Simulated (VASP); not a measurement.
Wanted: the native input for a VASP 6.6.1 run.

| Item | Value |
| --- | --- |
| Task | relaxation of cell and atoms |
| Functional | LDA |
| Potentials or basis | VASP PAW LDA potentials, release 64 (Ca_sv) |
| Cutoff | 600 eV |
| k mesh | 14 × 14 × 14 |
| Occupations | gaussian, width 0.1 eV |
| Spin | no spin polarisation |
| Dipole correction | no |
| Further INCAR settings | ALGO = Normal; EDIFF = 1e-06; IBRION = 2; EDIFFG = -0.005; NSW = 70; ISIF = 3 |

The structure of Ca lies in POSCAR:

```
Ca
1.0
   -2.1904913249      2.1904913249      2.1904913249
    2.1904913249     -2.1904913249      2.1904913249
    2.1904913249      2.1904913249     -2.1904913249
Ca
1
Direct
    0.0000000000      0.0000000000      0.0000000000
```

This isn't the form of Ca at room conditions, which is fcc.

The input as run:

INCAR

```
  ALGO = Normal
  EDIFF = 1E-6
  EDIFFG = -0.005
  ENCUT = 600
  IBRION = 2
  ISIF = 3
  ISMEAR = 0
  LASPH = T
  LCHARG = F
  LREAL = F
  LWAVE = F
  NELM = 100
  NSW = 70
  PREC = Accurate
  SIGMA = 0.1
```

KPOINTS

```
k-points
0
Gamma
  14 14 14
```

Potentials or basis: VASP PAW LDA potentials, release 64 (Ca_sv).

The run is started by

```console
$ cat potpaw_LDA.64/Ca_sv/POTCAR > POTCAR
$ mpirun -np 1 vasp_std > vasp.out
```

It gave:

The relaxed volume is 37.52 Å³/atom and the relaxed cell is a = 3.653 Å, b = 3.653 Å, c = 3.653 Å, α = 109.47°, β = 109.47°, γ = 109.47°. The space group after relaxing (to 0.05 Å) is Im-3m (No. 229). The energy gained by relaxing is 26.3 meV/atom, the ionic steps are 4 and the pressure after relaxing is 0.0 GPa. The band gap on the k mesh is none (metal or under the smearing width).

Caveat: the volume moved by -11 % from the deposited cell, more than functionals usually miss.

It took 2 min on 1 thread of Intel(R) Xeon(R) Platinum 8259CL CPU @ 2.50GHz (Skylake/Cascade Lake), on a shared host, peak memory 0.19 GiB.
